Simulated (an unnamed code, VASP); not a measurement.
**ZnSe (Stilleite) in two plane-wave programs**

Wanted: the spread between two codes on one cell, functional and k mesh. The cell is taken from a series of runs on this material, whose earlier steps may have relaxed, scaled, displaced or heated it; both programs get it as it stands.

Program: the unnamed code. Level of theory: plane waves, with VASP 6.6.1 beside it; LDA. Results are calculated unless marked as measured.

## 1. The structure

It takes space group R3m (No. 160, trigonal). Conventional cell: a = 3.976 Å, b = 3.976 Å, c = 9.579 Å, α = 90.00°, β = 90.00°, γ = 120.00°. Nearest to Zn lie 4 Se at 2.41 to 2.42 Å. Se has 4 Zn at 2.41 to 2.42 Å nearest. Farther neighbours and most contacts between anions are not listed.

## 2. The unnamed code: zone-centre phonons, LDA

The unnamed code runs on its PAW soft_1 files.

Second derivatives magnify differences that forces hide, and they need a tight electronic threshold.

Input file input.yaml:

```yaml
crystal:
  lattice:
    - [-0.0307739853, 2.7807381946, 2.7807381946]
    - [2.7807381946, -0.0307739853, 2.7807381946]
    - [2.7807381946, 2.7807381946, -0.0307739853]
  atoms:
    - { symbol: Zn, position: [0.0009811083, 0.0009811083, 0.0009811083] }
    - { symbol: Se, position: [0.7490188917, 0.7490188917, 0.7490188917] }
kpoints:
  mp_grid: { grid: [12, 12, 12] }
hamiltonian:
  xc: lda
  pseudopotentials: { kind: paw, paw: { folder: soft_1 }, xc_functional: pbe }
scf:
  occupations: { method: fixed }
output:
  eigenvalues: true
phonons:
  method: dfpt
  dielectric: true
  rigid_motions: translations
```

On the command line:

```console
$ dft run input.yaml --threads 4 --pin off --max-ram 10240MiB --backend cpu --events-out ev --progress --plain --runs-dir out
```

Numbers of over 12 decimals in the logs are rounded to 6 here.

The log of the run:

```text
Engine: dft, aarch64-unknown-linux-gnu
Pseudopotentials: kind: paw
Pseudopotential: Zn, paw, valence charge 12, recommended cutoff 420 eV (normal), soft_1/Zn.paw
Pseudopotential: Se, paw, valence charge 16, recommended cutoff 420 eV (normal), soft_1/Se.paw
Functional definition: SPW92
  exchange = slater_x
  correlation = pw_c
Crystal: 2 atoms, lattice volume = 43.718 Å³
Basis set: ecut = 420 eV, 881 PW (Γ), exchange–correlation on 54×54×54 points (8 copies of the dense FFT grid, shifted against one another)
Bands: 18, of which v1, the nominal top of the filled ones, is band 14 counted from 1 (13 counted from 0)
Symmetry: 6 space group operations
k-points: 476 of 1728 (irreducible under 2 space group operations, time reversal used)
Non-local potential: Zn, projectors of the file, l = 0: 2, l = 1: 2, l = 2: 3, l = 3: 1
Non-local potential: Se, projectors of the file, l = 0: 2, l = 1: 2, l = 2: 3, l = 3: 1
PAW form: soft (Blöchl's): semilocal exchange-correlation on the pseudo side does not see the compensation charge
PAW frozen core: Zn, regenerated for the run's functional, and the local potential with it (the file was generated under x = pbe(κ = 0.804, μ = 0.219515), c = pbe(β = 0.066725))
PAW frozen core: Se, regenerated for the run's functional, and the local potential with it (the file was generated under x = pbe(κ = 0.804, μ = 0.219515), c = pbe(β = 0.066725))
PAW one-centre angular grid: Zn, 590 points (default); XC on 64 Gauss nodes
PAW one-centre angular grid: Se, 590 points (default); XC on 64 Gauss nodes
Initial density: superposition of atomic densities (chi_scale 0.1, normalization cell, long waves kept (reshape's long-wave potential 0.00 eV rms))
Initial wavefunctions: pseudopotential atomic-orbital guess
Functional: x = slater, c = lda
SCF iter   1: F=—  HF=-8631.206159 eV  |F-HF|=—  |Δ(HF+E_count)|=         —  Δρ=5.95e-2  dr2=9.93e-1  ethr=3.10e-3  ⟨swp⟩=4.3  Hψ=41171  notcnv=0  defer=764
preconditioner: auto → none  [insulator: Δε(μ)=1.101 eV  Ē_g=12.957 eV  n_scr=14 (ndim 8)  ℏωp=23.8 eV  f_vac=0.040  ε∞_Penn≈4.4]
SCF iter   2: F=—  HF=-8630.952010 eV  |F-HF|=—  |Δ(HF+E_count)|=   2.54e-1  Δρ=2.67e-2  dr2=1.93e-1  ethr=3.10e-3  ⟨swp⟩=3.0  Hψ=18897  notcnv=0  defer=891
SCF iter   3: F=—  HF=-8630.865386 eV  |F-HF|=—  |Δ(HF+E_count)|=   8.66e-2  Δρ=1.16e-2  dr2=3.10e-2  ethr=6.90e-4  ⟨swp⟩=2.0  Hψ=17147  notcnv=0  defer=901
SCF iter   4: F=—  HF=-8630.857353 eV  |F-HF|=—  |Δ(HF+E_count)|=   8.03e-3  Δρ=2.76e-3  dr2=1.83e-3  ethr=1.11e-4  ⟨swp⟩=2.2  Hψ=17264  notcnv=0  defer=937
SCF iter   5: F=—  HF=-8630.857641 eV  |F-HF|=—  |Δ(HF+E_count)|=   2.88e-4  Δρ=1.01e-3  dr2=3.06e-4  ethr=6.54e-6  ⟨swp⟩=2.1  Hψ=13871  notcnv=0  defer=947
SCF iter   6: F=—  HF=-8630.857696 eV  |F-HF|=—  |Δ(HF+E_count)|=   5.52e-5  Δρ=6.33e-5  dr2=1.23e-6  ethr=1.09e-6  ⟨swp⟩=2.0  Hψ=16189  notcnv=0  defer=944
SCF iter   7: F=—  HF=-8630.857694 eV  |F-HF|=—  |Δ(HF+E_count)|=   1.89e-6  Δρ=2.32e-5  dr2=2.31e-7  ethr=4.39e-9  ⟨swp⟩=2.0  Hψ=15232  notcnv=0  defer=129
SCF iter   8: F=—  HF=-8630.857694 eV  |F-HF|=—  |Δ(HF+E_count)|=   9.27e-8  Δρ=7.93e-6  dr2=1.39e-8  ethr=8.26e-10  ⟨swp⟩=3.0  Hψ=15218  notcnv=0  defer=132
SCF iter   9: F=—  HF=-8630.857694 eV  |F-HF|=—  |Δ(HF+E_count)|=   3.16e-9  Δρ=8.49e-7  dr2=2.23e-10  ethr=4.95e-11  ⟨swp⟩=2.1  Hψ=11354  notcnv=0  defer=121
SCF iter  10: F=-8630.857694 eV  HF=-8630.857694 eV  |F-HF|=1.09e-11  |Δ(HF+E_count)|=  7.82e-11  Δρ=1.33e-7  dr2=5.70e-12  ethr=1.00e-12  ⟨swp⟩=8.5  Hψ=53963  notcnv=0
SCF 1 converged in 10 iterations: F = -8630.857694 eV  dr2 = 5.70e-12
  greatest PAW one-centre occupation: 1.000 electrons in one spin orbital (limit 2), on the Se atom at site 1 (counted from 0), in its partial waves of l = 2
NSCF: frozen V_eff on 5 k-points
DFPT response loops at Γ: preconditioner auto → none (the input reference at scf.mixing.eps_inf says where Resta's filter doesn't serve); β = 0.50; Broyden in place of MSR1
── the response to a field inside a basis, on 14×14×14 k-points: an SCF that follows is theirs, and a resumed run solves both again ──
Bands: 15, of which v1, the nominal top of the filled ones, is band 14 counted from 1 (13 counted from 0)
k-points: 280
Initial density: handed on by an earlier stage of this run
Initial wavefunctions: pseudopotential atomic-orbital guess (no wavefunctions were taken with the density)
Eigensolver: Dense (280 Hₖ)
SCF iter   1: F=—  HF=-8630.856240 eV  |F-HF|=—  |Δ(HF+E_count)|=         —  Δρ=1.26e-4  dr2=2.02e-6  ethr=1.00e-1
preconditioner: auto → none  [insulator: Δε(μ)=1.231 eV  Ē_g=9.628 eV  n_scr=14 (ndim 8)  ℏωp=23.8 eV  f_vac=0.094  ε∞_Penn≈7.1]
SCF iter   2: F=—  HF=-8630.856239 eV  |F-HF|=—  |Δ(HF+E_count)|=   1.14e-6  Δρ=1.35e-4  dr2=3.35e-6  ethr=7.22e-9
SCF iter   3: F=—  HF=-8630.856240 eV  |F-HF|=—  |Δ(HF+E_count)|=   9.58e-7  Δρ=9.21e-5  dr2=2.15e-6  ethr=7.22e-9
SCF iter   4: F=-8630.856239 eV  HF=-8630.856239 eV  |F-HF|=1.66e-8  |Δ(HF+E_count)|=   1.16e-6  Δρ=1.04e-5  dr2=2.47e-8  ethr=7.22e-9
SCF 1 converged in 4 iterations: F = -8630.856239 eV  dr2 = 2.47e-8
DFPT response loops at Γ: mixed as the last ones told, above
WARN: field response: ε∞ stands inside a basis, on 14×14×14 points; the force constants stand on the 12×12×12 k-mesh, whose period is 11.93 times the interband length at k = (0.0000, 0.0000, 0.0000), direct gap 1.124 eV, under 14: take them and everything formed from them as unconverged, and compare with a denser kpoints.mp_grid
SCF converged after 10 iterations
Free energy (F): -8630.857694 eV
Harris-Foulkes:  -8630.857694 eV  (|F-HF|=1.09e-11)
Internal energy: -8630.857694 eV  (E = F + TS)
E sigma→0 (E₀):  -8630.857694 eV
Fermi energy:    6.832262 eV
--- Per-component energies (eV) ---
  E_band       = -388.671206
  E_kinetic    = 260.262605
  E_local      = -4788.645251  (includes V_loc(G=0)·N_el)
  E_nonlocal   = 471.825442
  E_hartree    = 2213.788317
  E_xc         = -162.936984
  E_vxc        = -142.758760  (∫ρ·V_xc dr)
  E_paw        = -3871.150859  (= ΣΔE_a)
  E_vpaw       = -616.931275  (= ΣTr[D̂ρ^β])
  E_aug_tail   = -0.000623  (compensation charges beyond the density's cutoff)
  E_ewald      = -2757.774844
  E_core_change = 3.774503  (= ΣΔE_core)
  E_smearing   = -0.000000  (= −TS)
  E_closure    = -0.000000  (closes the sum)
  Σ components = -8630.857694   (vs F -8630.857694, Δ=0.00e0)
--- Band table (eV; the first three rows and the last of 476) ---
  k-point 0: bands = [... 10 lower, 0.3552, 6.7363, 6.7363, 6.8323, 7.9567, 12.4042, 12.4042, 12.6153]
  k-point 1: bands = [... 10 lower, 0.3545, 5.9413, 6.6603, 6.7464, 8.6094, 12.3617, 12.5353, 12.7207]
  k-point 2: bands = [... 10 lower, 0.3538, 4.7217, 6.4669, 6.5503, 9.2719, 12.5265, 12.8403, 12.9982]
  k-point 475: bands = [... 10 lower, 0.5420, 1.2518, 5.7725, 5.7725, 9.0636, 12.9678, 12.9678, 15.1834]
--- Phonons (Γ-DFPT): 2 representative perturbations + reference, on 476 of 1728 k-points (Σ response iterations 6) ---
  k mesh reduced under 2 symmetry operations, with k and −k counted as one. Each operation leaves every solved perturbation unchanged. A smaller set is not considered because the run solves the response to a homogeneous field
  ASR residual: 1.149e-4 → 0.000e0 eV/Å²; symmetrization residual: 1.145e-5 eV/Å²
  ASR residual per site (eV/Å²): 1.15e-4 1.88e-5
  Γ frequencies (cm⁻¹): 0.00 0.00 0.00 211.78 211.78 214.85
  ε∞ (high-frequency dielectric tensor):
        7.555380    -0.033028    -0.033028
       -0.033028     7.555380    -0.033028
       -0.033028    -0.033028     7.555380
  ε⁰ (static dielectric tensor: ions relaxed, cell fixed):
       10.310167    -0.108994    -0.108994
       -0.108994    10.310167    -0.108994
       -0.108994    -0.108994    10.310167
  ε⁰ − ε∞ (ionic part):
        2.754787    -0.075967    -0.075967
       -0.075967     2.754787    -0.075967
       -0.075967    -0.075967     2.754787
  softest optical mode at Γ: 211.78 cm⁻¹; the repairs (sum rule, projections) moved no ω² at Γ by more than (0.90 cm⁻¹)²
  Born effective charges Z* (e; rows j = field, columns β = displacement):
    site 0:
         1.99042   -0.01820   -0.01820
        -0.01820    1.99042   -0.01820
        -0.01820   -0.01820    1.99042
    site 1:
        -1.99042    0.01820    0.01820
         0.01820   -1.99042    0.01820
         0.01820    0.01820   -1.99042
  Z* charge neutrality: 8.731e-4 e pre-enforcement
  solved inside a basis spanned on kpoints, on 14×14×14 k-points transformed towards the longest dipole: ε∞ is read to err by 2.2e-2, Z* by 1.7e-2 e (field_mesh: kpoints solves on kpoints); Z* is corrected for what the basis lacks
  optical modes at Γ without the LO–TO term, one row a degenerate level:
      ω (cm⁻¹)  modes    IR ((D/Å)²/amu)
        211.78      2             5.2047
        214.85      1             2.4628
  optical modes at Γ + LO–TO along q̂ = [1.0000, 0.0000, 0.0000]:
      ω (cm⁻¹)  modes    IR ((D/Å)²/amu)
        211.78      1             2.6023
        213.81      1             2.5126
        248.59      1             2.5525
  optical modes at Γ + LO–TO along q̂ = [0.0000, 1.0000, 0.0000]:
      ω (cm⁻¹)  modes    IR ((D/Å)²/amu)
        211.78      1             2.6023
        213.81      1             2.5126
        248.59      1             2.5525
  optical modes at Γ + LO–TO along q̂ = [0.0000, 0.0000, 1.0000]:
      ω (cm⁻¹)  modes    IR ((D/Å)²/amu)
        211.78      1             2.6023
        213.81      1             2.5126
        248.59      1             2.5525
```

It took 63 s on 4 threads of Arm Neoverse V2, shared host; peak memory 1.6 GiB.

Reading the cycles: dr2 is the Hartree energy of the density residual (eV), the measure of convergence; HF is the Harris–Foulkes estimate of the energy, which meets the free energy F at convergence.

(Part 1 of 2 ends here.)

[Lines on the potential files, build, host, timing and source positions are cut from VASP's logs without a mark.]

[Logs are printed without paths, hosts, clocks, repeated set-up lines and the standing remarks that a program may print on its own settings, such as how far it seeks lower states.]

[Hosts, paths, dates, database ids (printed as entryN), source tags and the programs' standing remarks are cut or masked in the printed files.]

[VASP runs that did not converge can be left out without a line of their own.]
